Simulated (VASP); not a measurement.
# Rb2Te: band edges, masses and strain, part 4 of 9

Wanted: where the band edges of Rb2Te lie, how heavy the carriers are and how strain moves the gap. The start is a computed cell from the Materials Project.

VASP 6.6.1, plane waves and PAW; the level of theory is named at each step.

So far, least gap on mesh and path (eV): step 3 (bands on a dense mesh, LDA) 1.66; step 5 (bands with spin-orbit coupling, LDA, spin-orbit coupling) 1.48.

**7. Dielectric tensor, Born charges and zone-centre modes**

This step: LDA; plane waves and PAW (Rb_sv, Te) (VASP 6.6.1).

Perturbation theory gives the screening, the Born charges and the zone-centre modes; it wants a tight threshold.

INCAR reads:

```
SYSTEM = Rb2Te
PREC = Accurate
ENCUT = 400
EDIFF = 1E-08
NELM = 100
ISMEAR = 0
SIGMA = 0.02
LREAL = .FALSE.
ALGO = Normal
GGA = CA
NBANDS = 18
LORBIT = 11
LWAVE = .FALSE.
LCHARG = .FALSE.
KPAR = 4
IBRION = 8
LEPSILON = .TRUE.
```

POSCAR reads:

```
Rb2Te
1.0
    0.0000000000      4.2811040000      4.2811040000
    4.2811040000      0.0000000000      4.2811040000
    4.2811040000      4.2811040000      0.0000000000
Rb Te
2 1
Direct
    0.2500000000      0.2500000000      0.2500000000
    0.7500000000      0.7500000000      0.7500000000
    0.0000000000      0.0000000000      0.0000000000
```

KPOINTS reads:

```
Automatic mesh
0
Gamma
8 8 8
0 0 0
```

The projector-augmented-wave data sets are Rb_sv and Te (LDA family, release 64).

On the command line:

```console
$ mpirun -np 4 vasp_std
```

Output:

```text
[... set-up lines as in an earlier step ...]
 entering main loop
       N       E                     dE             d eps       ncg     rms          rms(c)
DAV:   1     0.120050423802E+03    0.12005E+03   -0.83041E+03  1044   0.851E+02
DAV:   2     0.138559718925E+01   -0.11866E+03   -0.11634E+03  1252   0.193E+02
DAV:   3    -0.954193883026E+01   -0.10928E+02   -0.10904E+02  1760   0.546E+01
DAV:   4    -0.975539644833E+01   -0.21346E+00   -0.21337E+00  1468   0.777E+00
DAV:   5    -0.976411540536E+01   -0.87190E-02   -0.87184E-02  1590   0.113E+00    0.384E+00
DAV:   6    -0.903991414241E+01    0.72420E+00   -0.14608E+00  1188   0.397E+00    0.280E+00
DAV:   7    -0.891334334924E+01    0.12657E+00   -0.10118E+00  1170   0.288E+00    0.156E+00
DAV:   8    -0.892079404110E+01   -0.74507E-02   -0.19807E-01  1138   0.143E+00    0.284E-01
DAV:   9    -0.891407179072E+01    0.67223E-02   -0.44062E-02  1202   0.578E-01    0.235E-01
DAV:  10    -0.891486421158E+01   -0.79242E-03   -0.39797E-03  1406   0.188E-01    0.850E-02
DAV:  11    -0.891560828240E+01   -0.74407E-03   -0.10140E-03  1112   0.151E-01    0.361E-02
DAV:  12    -0.891560922996E+01   -0.94756E-06   -0.12837E-04  1432   0.537E-02    0.151E-02
DAV:  13    -0.891563601225E+01   -0.26782E-04   -0.43559E-05  1118   0.289E-02    0.112E-02
DAV:  14    -0.891563437605E+01    0.16362E-05   -0.84469E-06  1456   0.111E-02    0.655E-03
DAV:  15    -0.891563461528E+01   -0.23923E-06   -0.57545E-07  1184   0.366E-03    0.172E-03
DAV:  16    -0.891563459827E+01    0.17010E-07   -0.13639E-07  1328   0.128E-03    0.657E-04
DAV:  17    -0.891563459973E+01   -0.14618E-08   -0.10644E-08   984   0.505E-04
   1 F= -.89156346E+01 E0= -.89156346E+01  d E =-.198534E-28
 Linear response reoptimize wavefunctions to high precision
DAV:   1    -0.891563459996E+01   -0.22737E-09   -0.16993E-09   954   0.181E-04
DAV:   2    -0.891563459999E+01   -0.30923E-10   -0.45025E-10   682   0.903E-05
 Linear response G [H, r] |phi>, progress :
  Direction:   1
       N       E                     dE             d eps       ncg     rms
RMM:   1    -0.836033308241E+02   -0.83603E+02    0.79013E+02  2027   0.110E+02
RMM:   2    -0.896880280134E+02   -0.60847E+01   -0.20564E+01  2131   0.242E+01
RMM:   3    -0.902731352346E+02   -0.58511E+00   -0.51478E+00  2465   0.751E+00
RMM:   4    -0.903629291916E+02   -0.89794E-01   -0.12934E+00  2499   0.287E+00
RMM:   5    -0.903882570444E+02   -0.25328E-01   -0.39518E-01  2555   0.141E+00
RMM:   6    -0.903913241685E+02   -0.30671E-02   -0.39035E-02  2594   0.732E-01
RMM:   7    -0.903933723845E+02   -0.20482E-02   -0.47930E-02  2628   0.397E-01
RMM:   8    -0.903937978060E+02   -0.42542E-03    0.78711E-03  2650   0.200E-01
RMM:   9    -0.903938725525E+02   -0.74747E-04   -0.43430E-03  2656   0.112E-01
RMM:  10    -0.903939079963E+02   -0.35444E-04    0.70235E-03  2601   0.629E-02
RMM:  11    -0.903939405507E+02   -0.32554E-04   -0.18410E-03  2509   0.358E-02
RMM:  12    -0.903939629810E+02   -0.22430E-04    0.24558E-03  2438   0.216E-02
RMM:  13    -0.903939642934E+02   -0.13124E-05    0.24660E-05  2397   0.144E-02
RMM:  14    -0.903939420893E+02    0.22204E-04    0.16202E-03  2324   0.107E-02
RMM:  15    -0.903939552941E+02   -0.13205E-04    0.50044E-04  2309   0.866E-03
RMM:  16    -0.903939340019E+02    0.21292E-04    0.10705E-03  2285   0.761E-03
RMM:  17    -0.903939434403E+02   -0.94383E-05    0.49683E-04  2264   0.698E-03
RMM:  18    -0.903939282335E+02    0.15207E-04    0.96803E-04  2233   0.666E-03
RMM:  19    -0.903939379635E+02   -0.97299E-05    0.78378E-04  2216   0.648E-03
RMM:  20    -0.903939291059E+02    0.88576E-05    0.95769E-04  2175   0.639E-03
 Linear response G [H, r] |phi>, progress :
  Direction:   2
       N       E                     dE             d eps       ncg     rms
RMM:   1    -0.835415853440E+02   -0.83542E+02    0.78921E+02  2061   0.108E+02
RMM:   2    -0.895423662706E+02   -0.60008E+01   -0.20247E+01  2122   0.235E+01
RMM:   3    -0.901165983685E+02   -0.57423E+00   -0.54613E+00  2471   0.771E+00
RMM:   4    -0.902089975027E+02   -0.92399E-01   -0.14359E+00  2500   0.299E+00
RMM:   5    -0.902350970034E+02   -0.26100E-01   -0.43659E-01  2568   0.150E+00
RMM:   6    -0.902381575792E+02   -0.30606E-02   -0.11923E-01  2588   0.802E-01
RMM:   7    -0.902403386124E+02   -0.21810E-02   -0.19387E-02  2614   0.438E-01
RMM:   8    -0.902400199890E+02    0.31862E-03   -0.11708E-02  2652   0.226E-01
RMM:   9    -0.902404157297E+02   -0.39574E-03    0.47066E-03  2642   0.124E-01
RMM:  10    -0.902403715357E+02    0.44194E-04   -0.10043E-03  2600   0.693E-02
RMM:  11    -0.902404422066E+02   -0.70671E-04    0.28983E-03  2485   0.385E-02
RMM:  12    -0.902403991702E+02    0.43036E-04    0.28021E-03  2413   0.235E-02
RMM:  13    -0.902404180301E+02   -0.18860E-04    0.83595E-04  2367   0.151E-02
RMM:  14    -0.902404548452E+02   -0.36815E-04    0.56678E-04  2295   0.106E-02
RMM:  15    -0.902404342879E+02    0.20557E-04    0.10267E-03  2247   0.792E-03
RMM:  16    -0.902404474506E+02   -0.13163E-04    0.80385E-04  2190   0.654E-03
RMM:  17    -0.902404390749E+02    0.83758E-05    0.81426E-04  2181   0.573E-03
RMM:  18    -0.902404443986E+02   -0.53238E-05    0.70076E-04  2177   0.527E-03
RMM:  19    -0.902404387842E+02    0.56144E-05    0.70159E-04  2138   0.499E-03
RMM:  20    -0.902404438860E+02   -0.51018E-05    0.67079E-04  2110   0.483E-03
RMM:  21    -0.902404427055E+02    0.11805E-05    0.67915E-04  2059   0.473E-03
RMM:  22    -0.902404453320E+02   -0.26264E-05    0.66259E-04  2012   0.468E-03
 Linear response G [H, r] |phi>, progress :
  Direction:   3
       N       E                     dE             d eps       ncg     rms
RMM:   1    -0.817719659999E+02   -0.81772E+02    0.80027E+02  1953   0.106E+02
RMM:   2    -0.891468293131E+02   -0.73749E+01   -0.16533E+01  2057   0.223E+01
RMM:   3    -0.896468797479E+02   -0.50005E+00   -0.39176E+00  2387   0.676E+00
RMM:   4    -0.897156866376E+02   -0.68807E-01   -0.83614E-01  2347   0.230E+00
RMM:   5    -0.897332288863E+02   -0.17542E-01   -0.25021E-01  2490   0.109E+00
RMM:   6    -0.897356161781E+02   -0.23873E-02   -0.72020E-02  2495   0.556E-01
RMM:   7    -0.897367621733E+02   -0.11460E-02   -0.25164E-02  2546   0.297E-01
RMM:   8    -0.897370854111E+02   -0.32324E-03   -0.95109E-03  2542   0.160E-01
RMM:   9    -0.897371682926E+02   -0.82882E-04   -0.27448E-03  2546   0.910E-02
RMM:  10    -0.897371968885E+02   -0.28596E-04    0.86445E-04  2505   0.511E-02
RMM:  11    -0.897372059086E+02   -0.90201E-05   -0.85077E-04  2401   0.296E-02
RMM:  12    -0.897372104350E+02   -0.45264E-05    0.80401E-05  2346   0.182E-02
[...]
RMM:  17    -0.125193074065E+01    0.89066E-06   -0.23896E-05  3665   0.447E-04    0.910E-05
RMM:  18    -0.125193040099E+01    0.33966E-06   -0.14527E-05  3240   0.333E-04    0.588E-05
RMM:  19    -0.125193005309E+01    0.34791E-06   -0.74584E-06  3271   0.277E-04    0.408E-06
 change of polarisation eV/A/(eV/A) component  1 :     2.230     0.201     0.065
 dielectric tensor                  component  1 :     3.572     0.232     0.075
 Linear response to external field, progress :
  Direction:   2
       N       E                     dE             d eps       ncg     rms          rms(c)
RMM:   1    -0.126580890480E+01   -0.12658E+01   -0.33359E+00  4775   0.394E+00
RMM:   2    -0.137176317428E+01   -0.10595E+00   -0.21443E-01  4637   0.134E+00    0.265E+00
RMM:   3    -0.118963257110E+01    0.18213E+00   -0.23479E-01  3953   0.190E+00    0.122E+00
RMM:   4    -0.119858885324E+01   -0.89563E-02   -0.23693E-01  4011   0.180E+00    0.341E-01
RMM:   5    -0.124648132285E+01   -0.47892E-01   -0.47433E-02  4578   0.645E-01    0.689E-02
RMM:   6    -0.124951235465E+01   -0.30310E-02   -0.14878E-02  5050   0.252E-01    0.464E-02
RMM:   7    -0.125141054326E+01   -0.18982E-02   -0.73894E-03  4521   0.124E-01    0.289E-02
RMM:   8    -0.125145753946E+01   -0.46996E-04   -0.50921E-03  4409   0.737E-02    0.342E-02
RMM:   9    -0.125193660671E+01   -0.47907E-03   -0.18797E-03  4999   0.377E-02    0.111E-02
RMM:  10    -0.125193715625E+01   -0.54954E-06   -0.14642E-03  5036   0.204E-02    0.644E-03
RMM:  11    -0.125191011196E+01    0.27044E-04   -0.52487E-04  5421   0.100E-02    0.171E-03
RMM:  12    -0.125194392862E+01   -0.33817E-04   -0.36493E-04  5162   0.538E-03    0.139E-03
RMM:  13    -0.125194239599E+01    0.15326E-05   -0.17689E-04  5257   0.290E-03    0.109E-03
RMM:  14    -0.125193367254E+01    0.87235E-05   -0.12517E-04  4536   0.176E-03    0.625E-05
RMM:  15    -0.125193509673E+01   -0.14242E-05   -0.66325E-05  4179   0.976E-04    0.246E-04
RMM:  16    -0.125193314139E+01    0.19553E-05   -0.43871E-05  3715   0.624E-04    0.158E-04
RMM:  17    -0.125193215493E+01    0.98646E-06   -0.26063E-05  3812   0.445E-04    0.474E-05
RMM:  18    -0.125193242311E+01   -0.26818E-06   -0.16827E-05  3256   0.324E-04    0.563E-05
RMM:  19    -0.125193234374E+01    0.79366E-07   -0.11187E-05  3087   0.267E-04    0.257E-05
RMM:  20    -0.125193233557E+01    0.81751E-08   -0.69319E-06  2967   0.237E-04    0.136E-05
RMM:  21    -0.125193228742E+01    0.48149E-07   -0.50586E-06  2864   0.221E-04    0.456E-06
 change of polarisation eV/A/(eV/A) component  2 :     0.150     2.230    -0.067
 dielectric tensor                  component  2 :     0.173     3.572    -0.077
 Linear response to external field, progress :
  Direction:   3
       N       E                     dE             d eps       ncg     rms          rms(c)
RMM:   1    -0.126576460910E+01   -0.12658E+01   -0.33355E+00  4776   0.394E+00
RMM:   2    -0.137175598866E+01   -0.10599E+00   -0.21436E-01  4640   0.134E+00    0.265E+00
RMM:   3    -0.118980704325E+01    0.18195E+00   -0.23645E-01  3958   0.190E+00    0.122E+00
RMM:   4    -0.119864838336E+01   -0.88413E-02   -0.23723E-01  4014   0.180E+00    0.340E-01
RMM:   5    -0.124645035112E+01   -0.47802E-01   -0.47321E-02  4581   0.644E-01    0.692E-02
RMM:   6    -0.124950154677E+01   -0.30512E-02   -0.14874E-02  5053   0.252E-01    0.466E-02
RMM:   7    -0.125140267204E+01   -0.19011E-02   -0.71592E-03  4507   0.124E-01    0.286E-02
RMM:   8    -0.125147798958E+01   -0.75318E-04   -0.46431E-03  4411   0.736E-02    0.344E-02
RMM:   9    -0.125193522005E+01   -0.45723E-03   -0.18275E-03  5017   0.378E-02    0.113E-02
RMM:  10    -0.125193639618E+01   -0.11761E-05   -0.13217E-03  5041   0.206E-02    0.671E-03
RMM:  11    -0.125190721921E+01    0.29177E-04   -0.47028E-04  5420   0.102E-02    0.181E-03
RMM:  12    -0.125194198139E+01   -0.34762E-04   -0.35717E-04  5156   0.547E-03    0.151E-03
RMM:  13    -0.125193975126E+01    0.22301E-05   -0.14935E-04  5245   0.297E-03    0.114E-03
RMM:  14    -0.125193141406E+01    0.83372E-05   -0.12309E-04  4543   0.180E-03    0.584E-05
RMM:  15    -0.125193268881E+01   -0.12748E-05   -0.57409E-05  4209   0.100E-03    0.267E-04
RMM:  16    -0.125193059558E+01    0.20932E-05   -0.42534E-05  3693   0.636E-04    0.172E-04
RMM:  17    -0.125192985681E+01    0.73877E-06   -0.21820E-05  3695   0.447E-04    0.819E-05
RMM:  18    -0.125192984299E+01    0.13825E-07   -0.16179E-05  3311   0.328E-04    0.540E-05
RMM:  19    -0.125192982794E+01    0.15053E-07   -0.83350E-06  3271   0.267E-04    0.146E-05
RMM:  20    -0.125192991652E+01   -0.88583E-07   -0.68117E-06  2920   0.230E-04    0.181E-05
RMM:  21    -0.125192989724E+01    0.19278E-07   -0.36991E-06  2932   0.212E-04    0.250E-06
 change of polarisation eV/A/(eV/A) component  3 :     0.008     0.063     2.230
 dielectric tensor                  component  3 :     0.009     0.072     3.572
 Linear response DOF=           2
 Linear response progress:
  Degree of freedom:   1/  2
       N       E                     dE             d eps       ncg     rms          rms(c)
RMM:   1    -0.231991079091E+00   -0.23199E+00    0.20805E-01  5883   0.289E+00
RMM:   2    -0.236770566194E+00   -0.47795E-02   -0.22482E-02  6675   0.694E-01    0.447E-02
RMM:   3    -0.238456921952E+00   -0.16864E-02   -0.32330E-03  8107   0.226E-01    0.300E-02
RMM:   4    -0.238537541535E+00   -0.80620E-04   -0.66134E-05  8318   0.339E-02    0.201E-02
RMM:   5    -0.238609014545E+00   -0.71473E-04   -0.17454E-05  7946   0.190E-02    0.142E-03
RMM:   6    -0.238608160811E+00    0.85373E-06   -0.45566E-06  8907   0.694E-03    0.107E-03
RMM:   7    -0.238612111221E+00   -0.39504E-05   -0.38412E-07  8760   0.260E-03    0.355E-04
RMM:   8    -0.238612707587E+00   -0.59637E-06   -0.32354E-07  8645   0.128E-03    0.147E-04
RMM:   9    -0.238612340776E+00    0.36681E-06   -0.58898E-08  8861   0.710E-04    0.641E-05
RMM:  10    -0.238612254375E+00    0.86401E-07   -0.31557E-08  8697   0.406E-04    0.413E-05
RMM:  11    -0.238612215778E+00    0.38597E-07    0.18362E-08  8810   0.270E-04    0.132E-05
RMM:  12    -0.238612250725E+00   -0.34946E-07   -0.34977E-08  8735   0.194E-04    0.757E-06
RMM:  13    -0.238612267931E+00   -0.17207E-07   -0.15365E-08  8662   0.157E-04    0.549E-06
RMM:  14    -0.238612263171E+00    0.47606E-08   -0.23496E-08  8312   0.136E-04    0.335E-06
 first order change of Fermi-energy  -0.17143E+00
 force on displaced ion       1 direction 1 :  -1.030  -0.000  -0.000
 Born effective charge ion    1 direction 1 :   0.978   0.000   0.000
 Linear response progress:
  Degree of freedom:   2/  2
       N       E                     dE             d eps       ncg     rms          rms(c)
RMM:   1    -0.554252101405E-01   -0.55425E-01    0.60356E-02  4514   0.628E-01
RMM:   2    -0.551920402030E-01    0.23317E-03   -0.24697E-03  4158   0.159E-01    0.713E-02
RMM:   3    -0.553336262368E-01   -0.14159E-03   -0.36414E-04  4065   0.629E-02    0.465E-02
RMM:   4    -0.555048730425E-01   -0.17125E-03   -0.97586E-05  4186   0.344E-02    0.137E-02
RMM:   5    -0.556017601984E-01   -0.96887E-04   -0.25280E-05  4209   0.164E-02    0.657E-03
RMM:   6    -0.555949984326E-01    0.67618E-05   -0.38795E-06  4334   0.647E-03    0.250E-03
RMM:   7    -0.555966656640E-01   -0.16672E-05   -0.13726E-06  4510   0.246E-03    0.897E-04
RMM:   8    -0.555938330639E-01    0.28326E-05    0.46719E-06  4888   0.101E-03    0.550E-04
RMM:   9    -0.555937599143E-01    0.73150E-07   -0.24421E-07  4869   0.483E-04    0.267E-04
RMM:  10    -0.555937107638E-01    0.49150E-07    0.19667E-06  5047   0.220E-04    0.178E-05
RMM:  11    -0.555937080733E-01    0.26905E-08   -0.77699E-07  5162   0.123E-04    0.680E-06
RMM:  12    -0.555936965878E-01    0.11485E-07    0.38414E-07  5343   0.655E-05    0.836E-06
RMM:  13    -0.555936886759E-01    0.79119E-08   -0.12362E-08  5288   0.431E-05    0.601E-06
 first order change of Fermi-energy  -0.92956E-03
 force on displaced ion       3 direction 1 :  -1.433   0.000   0.000
 Born effective charge ion    3 direction 1 :  -1.956   0.000   0.000
 Born effective charges drift removed
 Linear response finished
```

It took 3.4 min on 4 MPI ranks of Intel Xeon 6975P-C (Granite Rapids), shared host; peak memory 2.2 GiB; 13 min of CPU time.

(Continued in part 5 of 9.)

[Lines on the potential files, build, host, timing and source positions are cut from VASP's logs without a mark.]

[Logs are printed without paths, hosts, clocks, repeated set-up lines and the standing remarks that a program may print on its own settings, such as how far it seeks lower states.]

[Hosts, paths, dates, database ids (printed as entryN), source tags and the programs' standing remarks are cut or masked in the printed files.]

[In band tables of VASP the shares of atoms and orbitals are scaled to a sum of 1 inside the atoms' spheres.]
